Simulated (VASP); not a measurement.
# SiNi3 with PBEsol + D3(BJ): from relaxation to properties, part 2 of 2

What structure does SiNi3 take at this level, and what are its properties? The start is a cell from a database of measured crystal structures.

VASP 6.6.1, plane waves and PAW; the level of theory is named at each step.

Still holding for the runs below: This run allows spin, but its moments start at zero, where symmetry between the spins tends to hold them, although Ni can carry a moment.

So far. Step 9 (Second relaxation): It ends with forces that vanish by symmetry and a pressure of 0.04 GPa. Step 10 (Single point with fields (PBEsol + D3(BJ))): In this run the pressure is 0.00 GPa, small enough to go on. The relaxed cell has a = 3.425 Å (conventional setting).

The database entry behind the starting cell differs from later determinations by our own check (an axis about 0.9 % long against later determinations), so it need not match the best structure at ambient conditions.

## (11) Band structure (PBEsol + D3(BJ)) (continued)

Both spin channels agree. The electronic bands at the labelled points (eV, zero at the Fermi level; # counts the bands kept):

| point | #14 | #15 | #16 | #17 | #18 | #19 | #20 | #21 |
| --- | --- | --- | --- | --- | --- | --- | --- | --- |
| Γ | -0.66 | -0.66 | -0.30 | 0.05 | 0.05 | 0.05 | 5.53 | 6.68 |
| 0.47 of the way | -0.86 | -0.69 | -0.55 | 0.05 | 1.33 | 1.33 | 5.89 | 6.48 |
| X | -1.41 | -1.25 | -0.58 | 0.06 | 3.92 | 3.92 | 5.43 | 5.43 |
| 0.53 of the way | -1.29 | -0.94 | -0.88 | -0.56 | 1.42 | 1.99 | 4.73 | 6.31 |
| M | -1.57 | -1.21 | -1.11 | -1.04 | 0.75 | 0.75 | 6.08 | 6.70 |
| 0.47 of the way | -1.00 | -0.97 | -0.56 | -0.39 | 0.71 | 2.94 | 4.25 | 6.28 |
| Γ | -0.66 | -0.66 | -0.30 | 0.05 | 0.05 | 0.05 | 5.53 | 6.68 |
| 0.47 of the way | -1.05 | -1.05 | -0.29 | -0.13 | 0.89 | 0.89 | 5.38 | 6.63 |
| R | -1.36 | -1.36 | -0.57 | -0.21 | -0.21 | -0.21 | 1.57 | 4.34 |
| 0.47 of the way | -1.21 | -1.11 | -0.92 | -0.30 | 0.84 | 1.29 | 2.57 | 4.53 |
| X | -1.41 | -1.25 | -0.58 | 0.06 | 3.92 | 3.92 | 5.43 | 5.43 |
| jump to M | -1.57 | -1.21 | -1.11 | -1.04 | 0.75 | 0.75 | 6.08 | 6.70 |
| 0.53 of the way | -1.29 | -1.20 | -1.11 | -0.49 | 0.21 | 0.21 | 2.69 | 5.25 |
| R | -1.36 | -1.36 | -0.57 | -0.21 | -0.21 | -0.21 | 1.57 | 4.34 |

Of the projections kept (Si, Ni), the largest for each band there; the rest of the weight can lie on other orbitals:

| point | #14 | #15 | #16 | #17 | #18 | #19 | #20 | #21 |
| --- | --- | --- | --- | --- | --- | --- | --- | --- |
| Γ | Ni 1.00 | Ni 1.00 | Ni 1.00 | Ni 1.00 | Ni 1.00 | Ni 1.00 | Ni 0.63 | Ni 1.00 |
| X | Ni 1.00 | Ni 1.00 | Ni 1.00 | Ni 1.00 | Ni 0.62 | Ni 0.62 | Ni 1.00 | Ni 1.00 |
| M | Ni 1.00 | Ni 1.00 | Ni 0.97 | Ni 1.00 | Ni 0.96 | Ni 0.96 | Ni 0.53 | Ni 0.63 |
| Γ | Ni 1.00 | Ni 1.00 | Ni 1.00 | Ni 1.00 | Ni 1.00 | Ni 1.00 | Ni 0.63 | Ni 1.00 |
| R | Ni 1.00 | Ni 1.00 | Ni 1.00 | Ni 1.00 | Ni 1.00 | Ni 1.00 | Ni 0.73 | Ni 1.00 |
| X | Ni 1.00 | Ni 1.00 | Ni 1.00 | Ni 1.00 | Ni 0.62 | Ni 0.62 | Ni 1.00 | Ni 1.00 |

There is no gap at this level.

Of the bands kept, 3 cross the Fermi level on this path.

## (12) Density of states (PBEsol + D3(BJ))

A density of states needs more k-points than a total energy; ISMEAR = -5 takes tetrahedra, and LORBIT projects the states on the PAW spheres. The mesh is finer than in the run before.

Contents of INCAR:

```
SYSTEM = SiNi3
PREC = Accurate
ENCUT = 400
EDIFF = 1E-06
NELM = 100
ISMEAR = -5
SIGMA = 0.2
LREAL = .FALSE.
ALGO = Normal
GGA = PS
IVDW = 12
NBANDS = 33
ISPIN = 2
MAGMOM = -0 0 0 0
LASPH = .TRUE.
LMAXMIX = 4
LORBIT = 11
LWAVE = .FALSE.
LCHARG = .FALSE.
KPAR = 8
NEDOS = 2001
```

Contents of POSCAR:

```
SiNi3
1.0
    3.4250532528      0.0000000000      0.0000000000
    0.0000000000      3.4250532528      0.0000000000
    0.0000000000      0.0000000000      3.4250532528
Si Ni
1 3
Direct
    0.0000000000      0.0000000000      0.0000000000
    0.0000000000      0.5000000000      0.5000000000
    0.5000000000      0.0000000000      0.5000000000
    0.5000000000      0.5000000000      0.0000000000
```

Contents of KPOINTS:

```
Automatic mesh
0
Gamma
10 10 10
0 0 0
```

The projector-augmented-wave data sets are Si and Ni (PBE family, release 64).

On the command line:

```
> mpirun -np 8 vasp_std
```

Wall time 19 s (8 MPI ranks of AMD EPYC 7R43, shared host); peak memory 1.5 GiB; 2.4 min of CPU time.

With tetrahedra the forces and stress of a metal are not exact derivatives of the energy.

Numbers from this step:

- irreducible k-points: 56
- Fermi energy: 11.57 eV
- pressure: 0.03955 GPa
- DOS at the Fermi level: 2.047 states/eV/cell

The density of states has structure finer than the step of the table below, so its rows give means over 1 eV, whole bins alone (the curve runs from -12.0 to 7.90 eV). Peaks (eV: height): total -4.2: 8.56, -3.3: 7.75, -2.4: 11.0, -1.2: 14.2; Ni d -4.2: 5.72, -3.3: 6.62, -2.4: 9.68, -1.2: 13.1; Ni p -4.3: 0.654, -3.9: 0.792, -2.4: 0.552, -0.7: 0.444; Si p -5.5: 0.244, -4.3: 0.823, 0.8: 0.240, 7.7: 0.159; Ni s -6.2: 0.385, -5.4: 0.366, -3.9: 0.479, 6.1: 0.271.

States under -12.0 eV and over 7.9 eV are left out; both spin channels agree and are summed. Table of density of states by energy, zero at the Fermi level; means over each step; values in states/eV/cell:

| energy (eV) | total | Ni d | Ni p | Si p | Ni s | Si s |
| --- | --- | --- | --- | --- | --- | --- |
| -11 | 0.426 | 0.0111 | 0.0368 | 0.00500 | 0.125 | 0.113 |
| -10 | 0.734 | 0.0388 | 0.0978 | 0.00871 | 0.136 | 0.219 |
| -9 | 0.657 | 0.104 | 0.0843 | 0.00519 | 0.0462 | 0.221 |
| -8 | 0.142 | 0.0151 | 0.0124 | 0.0156 | 0.0547 | 0.00359 |
| -7 | 0.786 | 0.127 | 0.0912 | 0.0904 | 0.241 | 0.0191 |
| -6 | 1.51 | 0.438 | 0.174 | 0.168 | 0.316 | 0.0373 |
| -5 | 1.68 | 0.841 | 0.146 | 0.142 | 0.186 | 0.0204 |
| -4 | 4.88 | 3.34 | 0.399 | 0.265 | 0.169 | 0.00171 |
| -3 | 6.06 | 5.18 | 0.304 | 0.0521 | 0.0815 | 0.00172 |
| -2 | 5.85 | 5.16 | 0.248 | 0.0598 | 0.0385 | 0.00530 |
| -1 | 9.25 | 8.34 | 0.329 | 0.0378 | 0.0927 | 0.0386 |
| 0 | 2.29 | 2.13 | 0.0541 | 0.0224 | 0.00796 | 0.00598 |
| 1 | 2.05 | 1.39 | 0.208 | 0.161 | 0.0567 | 0.0135 |
| 2 | 1.13 | 0.567 | 0.174 | 0.125 | 0.0379 | 0.0340 |
| 3 | 0.869 | 0.372 | 0.120 | 0.105 | 0.0469 | 0.0634 |
| 4 | 0.789 | 0.287 | 0.119 | 0.112 | 0.0577 | 0.0442 |
| 5 | 0.997 | 0.340 | 0.164 | 0.0572 | 0.187 | 0.0206 |
| 6 | 1.51 | 0.391 | 0.311 | 0.0424 | 0.228 | 0.101 |
| 7 | 1.64 | 0.403 | 0.329 | 0.0812 | 0.194 | 0.0836 |

The finer mesh and the other smearing move the Fermi level by -0.01 eV from the 7×7×7 run, a small shift, which tests the Fermi level alone. Of the states within 0.3 eV of the Fermi level, the largest shares in the PAW spheres are Ni d 97 %. The rest lies in smaller channels or between the spheres.

## (13) Electric field gradients (PBEsol + D3(BJ))

Field gradients probe how far the charge around each nucleus departs from cubic symmetry; LASPH keeps the non-spherical terms inside the spheres.

Contents of INCAR:

```
SYSTEM = SiNi3
PREC = Accurate
ENCUT = 400
EDIFF = 1E-07
NELM = 100
ISMEAR = 1
SIGMA = 0.2
LREAL = .FALSE.
ALGO = Normal
GGA = PS
IVDW = 12
NBANDS = 25
ISPIN = 2
MAGMOM = -0 0 0 0
LASPH = .TRUE.
LMAXMIX = 4
LORBIT = 11
LWAVE = .FALSE.
LCHARG = .FALSE.
KPAR = 8
LEFG = .TRUE.
```

POSCAR is that of step 12.

Contents of KPOINTS:

```
Automatic mesh
0
Gamma
7 7 7
0 0 0
```

On the command line:

```
> mpirun -np 8 vasp_std
```

Run time: 10 s. Hardware: 8 MPI ranks; peak memory 1.1 GiB.

This step gave:

| Quantity | Value |
| --- | --- |
| SCF cycles | 16 |
| bands | 25 |
| irreducible k-points | 20 |
| Fermi energy | 11.58 eV |
| pressure | 0.03092 GPa |

Electric field gradients, by row:

| atom | Vxx (V/Å²) | Vyy (V/Å²) | Vzz (V/Å²) | asymmetry |
| --- | --- | --- | --- | --- |
| Si1 | 0 | 0 | 0 | - |
| Ni2 | 22.42 | 22.42 | -44.83 | 0 |
| Ni3 | 22.42 | 22.42 | -44.83 | 0 |
| Ni4 | 22.42 | 22.42 | -44.83 | 0 |

The largest gradient, -44.83 V/Å², sits on Ni2 and like sites; times the quadrupole moment of a nucleus that has one, it gives the coupling that NMR and NQR see.

## (14) What came out

| Property | Result |
| --- | --- |
| relaxed volume | 10.04 Å³/atom |
| relaxed conventional cell a, b, c | 3.425, 3.425, 3.425 Å |
| space group after relaxing, within 0.02 Å | Pm-3m (No. 221) |
| moment of the cell | 0 μB |
| band gap | none, a metal |
| DOS at the Fermi level | 2.05 states/eV/cell |
| largest field gradient Vzz | -44.83 V/Å² on Ni2 |

With PBEsol + D3(BJ), SiNi3 relaxes to 10.04 Å³/atom in space group Pm-3m (held by the symmetry of the run) and comes out as a metal. Against the listed cell the volume lies -9.6 %. Band structure (PBEsol + D3(BJ)): Of the bands kept, 3 cross the Fermi level on this path. The k-sampling is coarse for a metal, so the Fermi level, pressures and the shape of the cell carry errors. No search among competing phases was made, and a listed structure need not be the one stable at ambient conditions. All values are for a static lattice at zero temperature.

[Lines on the potential files, build, host, timing and source positions are cut from VASP's logs without a mark.]

[Logs are printed without paths, hosts, clocks, repeated set-up lines and the standing remarks that a program may print on its own settings, such as how far it seeks lower states.]

[Hosts, paths, dates, database ids (printed as entryN), source tags and the programs' standing remarks are cut or masked in the printed files.]

[A measured line is paired with the nearest computed mode of its activity, which favours agreement.]

[In band tables of VASP the shares of atoms and orbitals are scaled to a sum of 1 inside the atoms' spheres.]
